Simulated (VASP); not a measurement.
# Shielding tensors and field gradients of CaF2 (Fluorite), part 3 of 3

Wanted: the shieldings and field gradients at the nuclei of CaF2 (Fluorite). The cell is of the fluorite type, one of the forms listed for this formula. The start is a cell from a database of measured crystal structures.

VASP 6.6.1, plane waves and PAW; the level of theory is named at each step.

So far. Step 2 (Ground state): The cell has a gap of 7.28 eV on this mesh and a pressure of +2.5 GPa, which holds the misfit of the given cell and coordinates with this functional, and any error of cutoff, mesh and data sets.

**4. Another functional**

This step: chemical shifts by linear response (GIPAW), LDA; plane waves and PAW (Ca_sv, F) (VASP 6.6.1).

The functional is changed, to see how much the shieldings depend on it.

INCAR reads:

```
SYSTEM = CaF2
PREC = Accurate
ENCUT = 560
EDIFF = 1E-09
NELM = 100
ISMEAR = 0
SIGMA = 0.01
LREAL = .FALSE.
ALGO = Normal
GGA = CA
NBANDS = 18
LWAVE = .FALSE.
LCHARG = .FALSE.
KPAR = 2
LCHIMAG = .TRUE.
LEFG = .TRUE.
DQ = 0.001
ICHIBARE = 1
LNMR_SYM_RED = .TRUE.
```

POSCAR reads:

```
CaF2
1.0
    0.0000000000      2.7310000000      2.7310000000
    2.7310000000      0.0000000000      2.7310000000
    2.7310000000      2.7310000000      0.0000000000
Ca F
1 2
Direct
    0.0000000000      0.0000000000      0.0000000000
    0.7500000000      0.7500000000      0.7500000000
    0.2500000000      0.2500000000      0.2500000000
```

KPOINTS reads:

```
Automatic mesh
0
Gamma
6 6 6
0 0 0
```

PAW data sets: Ca_sv and F (PBE family, release 64).

Launch:

```
mpirun -np 2 vasp_std
```

Log:

```text
[banner, memory and clock lines left out]
running    2 mpi-ranks, on    1 nodes
 distrk:  each k-point on    1 cores,    2 groups
 distr:  one band on    1 cores,    1 groups

 POSCAR found type information on POSCAR CaF
 POSCAR found :  2 types and       3 ions
|                                                                             |
|               ----> ADVICE to this user running VASP <----                  |
|                                                                             |
|     You enforced a specific xc type in the INCAR file but a different       |
|     [... a line on the potential file left out ...]
|     I HOPE YOU KNOW WHAT YOU ARE DOING!                                     |
|                                                                             |

 LDA part: xc-table for (Slater(with rela. corr.)+CA(PZ))
 , standard interpolation
 POSCAR, INCAR and KPOINTS ok, starting setup
 FFT: planning ... GRIDC
 FFT: planning ... GRID_SOFT
 FFT: planning ... GRID
 WAVECAR not read
 entering main loop
       N       E                     dE             d eps       ncg     rms          rms(c)
DAV:   1     0.222774773039E+03    0.22277E+03   -0.14206E+04   576   0.144E+03
DAV:   2    -0.966991700864E+01   -0.23244E+03   -0.22588E+03   714   0.368E+02
DAV:   3    -0.198193453005E+02   -0.10149E+02   -0.10126E+02   618   0.829E+01
DAV:   4    -0.201851000713E+02   -0.36575E+00   -0.36546E+00   950   0.123E+01
DAV:   5    -0.201883809018E+02   -0.32808E-02   -0.32807E-02   630   0.127E+00    0.719E+00
DAV:   6    -0.191485764013E+02    0.10398E+01   -0.46756E+00   604   0.152E+01    0.308E+00
DAV:   7    -0.191084055824E+02    0.40171E-01   -0.13630E-01   666   0.358E+00    0.165E+00
DAV:   8    -0.190902386603E+02    0.18167E-01   -0.31742E-02   852   0.195E+00    0.155E-01
DAV:   9    -0.190910423514E+02   -0.80369E-03   -0.40043E-03   764   0.411E-01    0.111E-01
DAV:  10    -0.190911719877E+02   -0.12964E-03   -0.67979E-04   658   0.256E-01    0.161E-02
DAV:  11    -0.190911735751E+02   -0.15874E-05   -0.34413E-05   682   0.605E-02    0.430E-03
DAV:  12    -0.190911738033E+02   -0.22824E-06   -0.20916E-06   738   0.123E-02    0.193E-03
DAV:  13    -0.190911737328E+02    0.70499E-07   -0.49502E-07   752   0.608E-03    0.652E-04
DAV:  14    -0.190911737289E+02    0.39558E-08   -0.14865E-08   738   0.124E-03    0.412E-04
DAV:  15    -0.190911737265E+02    0.23665E-08   -0.58735E-09   746   0.646E-04    0.997E-05
DAV:  16    -0.190911737265E+02    0.37744E-10   -0.93464E-10   324   0.290E-04
ion   1
     0.0000000     0.0000000    -0.0000000    -0.0000000     0.0000000    -0.0000000
     0.0000398     0.0000000    -0.0000000    -0.0000000     0.0000000    -0.0000000
     0.0000548     0.0000000    -0.0000000    -0.0000000     0.0000000    -0.0000000
     0.0000754     0.0000000    -0.0000000    -0.0000000     0.0000000    -0.0000000
     0.0001039     0.0000000    -0.0000000    -0.0000000     0.0000000    -0.0000000

     0.0000000     0.0000000    -0.0000000    -0.0000000     0.0000000    -0.0000000
     0.0000398     0.0000000    -0.0000000    -0.0000000     0.0000000    -0.0000000
     0.0000548     0.0000000    -0.0000000    -0.0000000     0.0000000    -0.0000000
     0.0000754     0.0000000    -0.0000000    -0.0000000     0.0000000    -0.0000000
     0.0001039     0.0000000    -0.0000000    -0.0000000     0.0000000    -0.0000000

ion   2
     0.0000000    -0.0000000     0.0000000     0.0000000     0.0000000     0.0000000
     0.0000310    -0.0000000     0.0000000     0.0000000     0.0000000     0.0000000
     0.0000427    -0.0000000     0.0000000     0.0000000     0.0000000     0.0000000
     0.0000588    -0.0000000     0.0000000     0.0000000     0.0000000     0.0000000
     0.0000810    -0.0000000     0.0000000     0.0000000     0.0000000     0.0000000

     0.0000000    -0.0000000     0.0000000     0.0000000     0.0000000     0.0000000
     0.0000310    -0.0000000     0.0000000     0.0000000     0.0000000     0.0000000
     0.0000427    -0.0000000     0.0000000     0.0000000     0.0000000     0.0000000
     0.0000588    -0.0000000     0.0000000     0.0000000     0.0000000     0.0000000
     0.0000810    -0.0000000     0.0000000     0.0000000     0.0000000     0.0000000

ion   3
     0.0000000     0.0000000     0.0000000     0.0000000     0.0000000     0.0000000
     0.0000310     0.0000000     0.0000000     0.0000000     0.0000000     0.0000000
     0.0000427     0.0000000     0.0000000     0.0000000     0.0000000     0.0000000
     0.0000588     0.0000000     0.0000000     0.0000000     0.0000000     0.0000000
     0.0000810     0.0000000     0.0000000     0.0000000     0.0000000     0.0000000

     0.0000000     0.0000000     0.0000000     0.0000000     0.0000000     0.0000000
     0.0000310     0.0000000     0.0000000     0.0000000     0.0000000     0.0000000
     0.0000427     0.0000000     0.0000000     0.0000000     0.0000000     0.0000000
     0.0000588     0.0000000     0.0000000     0.0000000     0.0000000     0.0000000
     0.0000810     0.0000000     0.0000000     0.0000000     0.0000000     0.0000000

   1 F= -.19091174E+02 E0= -.19091174E+02  d E =-.469627E-28
DAV:   1    -0.295702798587E+03   -0.29570E+03    0.00000E+00     0   0.000E+00
DAV:   2    -0.295702798587E+03    0.00000E+00    0.00000E+00     0   0.000E+00
BDIR= 1  IDIR= 2  IQ= -1
DAV:   1    -0.591403230308E+03   -0.59140E+03   -0.19229E-02   634   0.122E+00
DAV:   2    -0.591403330177E+03   -0.99869E-04   -0.99869E-04   676   0.239E-01
DAV:   3    -0.591403331335E+03   -0.11581E-05   -0.11581E-05   838   0.165E-02
DAV:   4    -0.591403331352E+03   -0.16948E-07   -0.17013E-07   718   0.132E-03
DAV:   5    -0.591403331353E+03   -0.79285E-09   -0.75652E-09   534   0.102E-04
       N       E                     dE             d eps       ncg     rms
RMM:   1    -0.746724316131E+02   -0.74672E+02   -0.12457E+02   828   0.102E+02
RMM:   2    -0.770267532265E+02   -0.23543E+01   -0.75047E+00  1119   0.116E+01
RMM:   3    -0.771947535507E+02   -0.16800E+00   -0.50632E-01  1137   0.259E+00
RMM:   4    -0.772051600857E+02   -0.10407E-01   -0.37701E-02  1164   0.582E-01
RMM:   5    -0.772057075538E+02   -0.54747E-03   -0.16364E-03  1191   0.122E-01
RMM:   6    -0.772057378850E+02   -0.30331E-04   -0.12205E-04  1163   0.243E-02
RMM:   7    -0.772057399235E+02   -0.20385E-05   -0.64715E-06  1136   0.503E-03
RMM:   8    -0.772057400598E+02   -0.13625E-06   -0.56492E-07  1005   0.125E-03
RMM:   9    -0.772057400690E+02   -0.92149E-08   -0.30040E-08   808   0.306E-04
RMM:  10    -0.772057400696E+02   -0.62956E-09   -0.25787E-09   642   0.987E-05
BDIR= 1  IDIR= 2  IQ=  0
[...]
RLQ:   9    -0.230324158802E+01   -0.25559E-09   -0.11533E-09   574   0.816E-05
BDIR= 3  IDIR= 1  IQ= -1
DAV:   1    -0.591407993835E+03   -0.59141E+03   -0.19666E-02   636   0.122E+00
DAV:   2    -0.591408098868E+03   -0.10503E-03   -0.10503E-03   694   0.247E-01
DAV:   3    -0.591408100228E+03   -0.13600E-05   -0.13600E-05   832   0.168E-02
DAV:   4    -0.591408100246E+03   -0.18555E-07   -0.18573E-07   730   0.149E-03
DAV:   5    -0.591408100247E+03   -0.76466E-09   -0.79930E-09   532   0.128E-04
       N       E                     dE             d eps       ncg     rms
RMM:   1    -0.735312093595E+02   -0.73531E+02   -0.12154E+02   825   0.102E+02
RMM:   2    -0.759148130172E+02   -0.23836E+01   -0.86319E+00  1135   0.123E+01
RMM:   3    -0.761252649249E+02   -0.21045E+00   -0.67286E-01  1163   0.302E+00
RMM:   4    -0.761380882888E+02   -0.12823E-01   -0.43539E-02  1178   0.665E-01
RMM:   5    -0.761387331190E+02   -0.64483E-03   -0.20116E-03  1217   0.144E-01
RMM:   6    -0.761387696732E+02   -0.36554E-04   -0.15069E-04  1207   0.299E-02
RMM:   7    -0.761387721681E+02   -0.24949E-05   -0.75551E-06  1183   0.640E-03
RMM:   8    -0.761387723262E+02   -0.15809E-06   -0.61076E-07  1061   0.150E-03
RMM:   9    -0.761387723373E+02   -0.11071E-07   -0.33574E-08   882   0.379E-04
RMM:  10    -0.761387723381E+02   -0.78037E-09   -0.31887E-09   690   0.114E-04
BDIR= 3  IDIR= 1  IQ=  0
DAV:   1    -0.591405585694E+03   -0.59141E+03   -0.19454E-10   306   0.114E-04
DAV:   2    -0.591405585694E+03    0.30354E-10   -0.67879E-11   306   0.490E-05
       N       E                     dE             d eps       ncg     rms
RMM:   1    -0.735287094745E+02   -0.73529E+02   -0.12153E+02   825   0.102E+02
RMM:   2    -0.759128049340E+02   -0.23841E+01   -0.86371E+00  1135   0.123E+01
RMM:   3    -0.761232685652E+02   -0.21046E+00   -0.67292E-01  1151   0.302E+00
RMM:   4    -0.761360780512E+02   -0.12809E-01   -0.43530E-02  1156   0.664E-01
RMM:   5    -0.761367224481E+02   -0.64440E-03   -0.20084E-03  1177   0.143E-01
RMM:   6    -0.761367588658E+02   -0.36418E-04   -0.15028E-04  1154   0.296E-02
RMM:   7    -0.761367613448E+02   -0.24791E-05   -0.73826E-06  1104   0.629E-03
RMM:   8    -0.761367615009E+02   -0.15606E-06   -0.60749E-07   976   0.148E-03
RMM:   9    -0.761367615116E+02   -0.10771E-07   -0.30601E-08   810   0.369E-04
RMM:  10    -0.761367615123E+02   -0.70112E-09   -0.28228E-09   637   0.111E-04
BDIR= 3  IDIR= 1  IQ=  1
DAV:   1    -0.591402981488E+03   -0.59140E+03   -0.19658E-02   628   0.122E+00
DAV:   2    -0.591403088373E+03   -0.10689E-03   -0.10689E-03   702   0.247E-01
DAV:   3    -0.591403089624E+03   -0.12513E-05   -0.12513E-05   824   0.164E-02
DAV:   4    -0.591403089642E+03   -0.18485E-07   -0.18546E-07   746   0.145E-03
DAV:   5    -0.591403089643E+03   -0.80968E-09   -0.78054E-09   516   0.117E-04
       N       E                     dE             d eps       ncg     rms
RMM:   1    -0.735259410076E+02   -0.73526E+02   -0.12152E+02   825   0.102E+02
RMM:   2    -0.759104121203E+02   -0.23845E+01   -0.86418E+00  1135   0.123E+01
RMM:   3    -0.761208862996E+02   -0.21047E+00   -0.67311E-01  1163   0.302E+00
RMM:   4    -0.761336831471E+02   -0.12797E-01   -0.43529E-02  1178   0.664E-01
RMM:   5    -0.761343275836E+02   -0.64444E-03   -0.20087E-03  1217   0.143E-01
RMM:   6    -0.761343641795E+02   -0.36596E-04   -0.15117E-04  1207   0.299E-02
RMM:   7    -0.761343666973E+02   -0.25178E-05   -0.76364E-06  1182   0.642E-03
RMM:   8    -0.761343668569E+02   -0.15954E-06   -0.61563E-07  1062   0.150E-03
RMM:   9    -0.761343668681E+02   -0.11192E-07   -0.34008E-08   879   0.380E-04
RMM:  10    -0.761343668689E+02   -0.78963E-09   -0.32283E-09   690   0.114E-04
BDIR= 3  IDIR= 2  IQ= -1
DAV:   1    -0.591403230308E+03   -0.59140E+03   -0.19229E-02   634   0.122E+00
DAV:   2    -0.591403330177E+03   -0.99869E-04   -0.99869E-04   676   0.239E-01
DAV:   3    -0.591403331335E+03   -0.11581E-05   -0.11581E-05   838   0.165E-02
DAV:   4    -0.591403331352E+03   -0.17005E-07   -0.17013E-07   718   0.132E-03
DAV:   5    -0.591403331353E+03   -0.77830E-09   -0.75646E-09   534   0.102E-04
       N       E                     dE             d eps       ncg     rms
RMM:   1    -0.743484685938E+02   -0.74348E+02   -0.12429E+02   810   0.102E+02
RMM:   2    -0.768153089317E+02   -0.24668E+01   -0.86287E+00  1122   0.123E+01
RMM:   3    -0.770286981534E+02   -0.21339E+00   -0.70146E-01  1149   0.307E+00
RMM:   4    -0.770415631734E+02   -0.12865E-01   -0.43830E-02  1173   0.678E-01
RMM:   5    -0.770422158767E+02   -0.65270E-03   -0.21541E-03  1196   0.149E-01
RMM:   6    -0.770422550215E+02   -0.39145E-04   -0.16191E-04  1195   0.306E-02
RMM:   7    -0.770422575335E+02   -0.25121E-05   -0.75662E-06  1158   0.643E-03
RMM:   8    -0.770422576794E+02   -0.14592E-06   -0.58122E-07  1046   0.150E-03
RMM:   9    -0.770422576896E+02   -0.10111E-07   -0.33904E-08   853   0.379E-04
RMM:  10    -0.770422576903E+02   -0.72306E-09   -0.29640E-09   689   0.115E-04
BDIR= 3  IDIR= 2  IQ=  0
DAV:   1    -0.591405585694E+03   -0.59141E+03   -0.19470E-10   306   0.114E-04
DAV:   2    -0.591405585694E+03   -0.67644E-10   -0.66960E-11   306   0.490E-05
       N       E                     dE             d eps       ncg     rms
RMM:   1    -0.743541061118E+02   -0.74354E+02   -0.12430E+02   810   0.102E+02
RMM:   2    -0.768207121340E+02   -0.24666E+01   -0.86204E+00  1122   0.123E+01
RMM:   3    -0.770340802176E+02   -0.21337E+00   -0.70139E-01  1140   0.307E+00
RMM:   4    -0.770469617218E+02   -0.12882E-01   -0.43814E-02  1143   0.679E-01
RMM:   5    -0.770476142931E+02   -0.65257E-03   -0.21560E-03  1161   0.149E-01
RMM:   6    -0.770476532603E+02   -0.38967E-04   -0.16114E-04  1139   0.305E-02
RMM:   7    -0.770476557451E+02   -0.24848E-05   -0.73726E-06  1095   0.637E-03
RMM:   8    -0.770476558856E+02   -0.14052E-06   -0.56021E-07   964   0.148E-03
RMM:   9    -0.770476558951E+02   -0.95242E-08   -0.31114E-08   787   0.373E-04
RMM:  10    -0.770476558958E+02   -0.67125E-09   -0.27068E-09   627   0.114E-04
BDIR= 3  IDIR= 2  IQ=  1
DAV:   1    -0.591407689951E+03   -0.59141E+03   -0.19238E-02   642   0.122E+00
DAV:   2    -0.591407787927E+03   -0.97977E-04   -0.97977E-04   668   0.239E-01
DAV:   3    -0.591407789193E+03   -0.12655E-05   -0.12654E-05   846   0.169E-02
DAV:   4    -0.591407789210E+03   -0.17060E-07   -0.17041E-07   702   0.137E-03
DAV:   5    -0.591407789211E+03   -0.77625E-09   -0.77581E-09   550   0.113E-04
       N       E                     dE             d eps       ncg     rms
RMM:   1    -0.743592315592E+02   -0.74359E+02   -0.12430E+02   810   0.102E+02
RMM:   2    -0.768256580111E+02   -0.24664E+01   -0.86120E+00  1120   0.123E+01
RMM:   3    -0.770390165698E+02   -0.21336E+00   -0.70132E-01  1148   0.307E+00
RMM:   4    -0.770519147009E+02   -0.12898E-01   -0.43796E-02  1176   0.680E-01
RMM:   5    -0.770525675142E+02   -0.65281E-03   -0.21604E-03  1199   0.150E-01
RMM:   6    -0.770526065644E+02   -0.39050E-04   -0.16130E-04  1192   0.306E-02
RMM:   7    -0.770526090504E+02   -0.24860E-05   -0.74748E-06  1158   0.640E-03
RMM:   8    -0.770526091982E+02   -0.14784E-06   -0.58772E-07  1043   0.151E-03
RMM:   9    -0.770526092083E+02   -0.10089E-07   -0.33680E-08   851   0.376E-04
RMM:  10    -0.770526092090E+02   -0.71728E-09   -0.29174E-09   692   0.113E-04
       N       E                     dE             d eps       ncg     rms
RLQ:   1    -0.206025796157E+01   -0.20603E+01   -0.17818E+01   906   0.280E+01
RLQ:   2    -0.210548172816E+01   -0.45224E-01   -0.11156E-01   982   0.133E+00
RLQ:   3    -0.210841842488E+01   -0.29367E-02   -0.85029E-03   979   0.230E-01
RLQ:   4    -0.210859677493E+01   -0.17835E-03   -0.48774E-04  1002   0.477E-02
RLQ:   5    -0.210860736664E+01   -0.10592E-04   -0.29599E-05   909   0.106E-02
RLQ:   6    -0.210860796997E+01   -0.60332E-06   -0.20249E-06   794   0.231E-03
RLQ:   7    -0.210860800705E+01   -0.37082E-07   -0.12027E-07   638   0.571E-04
RLQ:   8    -0.210860800878E+01   -0.17356E-08   -0.35176E-09   517   0.134E-04
RLQ:   9    -0.210860800894E+01   -0.15558E-09   -0.66658E-10   455   0.633E-05
```

Run time: 6.1 min. Hardware: 2 MPI ranks of AMD EPYC 7R43, shared host; peak memory 0.35 GiB.

Parts of OUTCAR (step 4):

```text
The static configuration has the point symmetry O_h .

 Found     16 irreducible k-points:

   NELECT =      24.0000    total number of electrons

  Total       -1.5408662     -1.5408662     -1.5408662      0.0000000     -0.0000000      0.0000000
  in kB      -60.6010853    -60.6010853    -60.6010853      0.0000000     -0.0000000      0.0000000
  external PRESSURE =     -60.6010853 kB  Pullay stress =       0.0000000 kB

 POSITION                                       TOTAL-FORCE (eV/Angst)
 -----------------------------------------------------------------------------------
      0.00000      0.00000      0.00000        -0.000000     -0.000000     -0.000000
      4.09650      4.09650      4.09650        -0.000000     -0.000000     -0.000000
      1.36550      1.36550      1.36550         0.000000      0.000000      0.000000
 -----------------------------------------------------------------------------------
    total drift:                                0.000000     -0.000000      0.000000

  ORBITAL MAGNETIC SUSCEPTIBILITY, excluding core contribution
 -------------------------------------------------------------
  Approximate magnetic susceptibility, pGv (10^-6 cm^3/mole)
     1        -23.058251         -0.000000          0.000000
     2          0.000000        -23.058251          0.000000
     3          0.000000          0.000000        -23.058251
 -------------------------------------------------------------
  Approximate magnetic susceptibility, vGv (10^-6 cm^3/mole)
     1        -23.152819         -0.000000          0.000000
     2          0.000000        -23.152819         -0.000000
     3         -0.000000          0.000000        -23.152819

  BDIR labels direction of applied magnetic field (i.e. B0)
  For BDIR==1, B0 along x-axis, etc.
  Induced field listed along cartesian directions for each BDIR
 ------------------------------------------------------------------------------------------
                 EXCLUDING G=0 CONTRIBUTION              INCLUDING G=0 CONTRIBUTION
 ------------------------------------------------------------------------------------------
  ion  BDIR            X           Y           Z                X           Y           Z
          (   iso_shield        span        skew ) (   iso_shield        span        skew )
 ------------------------------------------------------------------------------------------
    1     1    1105.5805     -0.0000      0.0000        1113.8038     -0.0000      0.0000
          2       0.0000   1105.5805     -0.0000           0.0000   1113.8038     -0.0000
          3       0.0000      0.0000   1105.5805           0.0000      0.0000   1113.8038
          (    1105.5805      0.0000      0.0000 ) (    1113.8038      0.0000      0.0000 )

    2     1     189.6047      0.0000     -0.0000         197.8280      0.0000     -0.0000
          2      -0.0000    189.6047     -0.0000          -0.0000    197.8280     -0.0000
          3       0.0000      0.0000    189.6047           0.0000      0.0000    197.8280
          (     189.6047      0.0000      0.0000 ) (     197.8280      0.0000      0.0000 )

    3     1     189.6047      0.0000     -0.0000         197.8280      0.0000     -0.0000
          2       0.0000    189.6047      0.0000           0.0000    197.8280      0.0000
          3       0.0000      0.0000    189.6047           0.0000      0.0000    197.8280
          (     189.6047      0.0000      0.0000 ) (     197.8280      0.0000      0.0000 )
 ------------------------------------------------------------------------------------------

[... 10 parts as in an earlier step ...]

[... 1 further part left out ...]
```

The PAW data sets were made with PBE, though LDA sets exist; this is a small mismatch.

This step gave:

* free energy (TOTEN): -19.09 eV
* Fermi energy: -1.326 eV
* pressure: -6.060 GPa
* gap on the k-mesh: 6.912 eV
* least direct gap on the k-mesh: 7.173 eV

Valence and core; the G = 0 term is that of a spherical sample. NMR shielding, by row:

| atom | isotropic shielding (ppm) | span (ppm) | skew | isotropic shielding without the G = 0 term (ppm) |
| --- | --- | --- | --- | --- |
| Ca1 | 1114 | 0 | - | 1106 |
| F2 | 197.8 | 0 | - | 189.6 |
| F3 | 197.8 | 0 | - | 189.6 |

Electric field gradients, by row:

| atom | Vxx (V/Å²) | Vyy (V/Å²) | Vzz (V/Å²) | asymmetry |
| --- | --- | --- | --- | --- |
| Ca1 | 0 | 0 | -0.001 | - |
| F2 | 0.002 | 0.002 | -0.004 | - |
| F3 | 0.002 | 0.002 | -0.004 | - |

Against the first run the largest change is -20.6 ppm, on F2.

**5. Summary**

This step: chemical shifts by linear response (GIPAW), PBE, LDA; plane waves and PAW (VASP 6.6.1).

This step runs nothing: it gathers the runs above.

Isotropic shieldings. Cost is wall time times ranks on a shared host. Shieldings by setting:

| run | ENCUT (eV) | k mesh | Ca1 a (ppm) | F2 c (ppm) | cost (core minutes) |
| --- | --- | --- | --- | --- | --- |
| first run | 560 | 6x6x6 | 1134 | 218.5 | 12.5 |
| another functional | 560 | 6x6x6 | 1114 | 197.8 | 12.14 |

**6. What came out**

| Quantity | Value |
| --- | --- |
| Ca, isotropic shielding | 1134.2 ppm |
| F, isotropic shielding | 218.5 ppm |

At PBE the isotropic shieldings are Ca 1134.2 ppm; F 218.5 ppm. In the first run all tensors are isotropic to 0.5 ppm, as the cubic site symmetry asks. In the undistorted cell the field gradients vanish by symmetry; what its table shows is numerical noise. Against the first shielding run, the one with another functional moves the shieldings by at most 21 ppm. Shifts were not obtained, since a shift is the shielding of a reference compound, computed alike, less these values. The G = 0 term is the part set by the sample's shape, taken here for a sphere. Semilocal functionals put the empty Ca 3d states too low, a known bias of shieldings near Ca. No finer mesh was run. The cell is of the fluorite type, one of the forms listed for this formula.

[Lines on the potential files, build, host, timing and source positions are cut from VASP's logs without a mark.]

[Logs are printed without paths, hosts, clocks, repeated set-up lines and the standing remarks that a program may print on its own settings, such as how far it seeks lower states.]

[Hosts, paths, dates, database ids (printed as entryN), source tags and the programs' standing remarks are cut or masked in the printed files.]
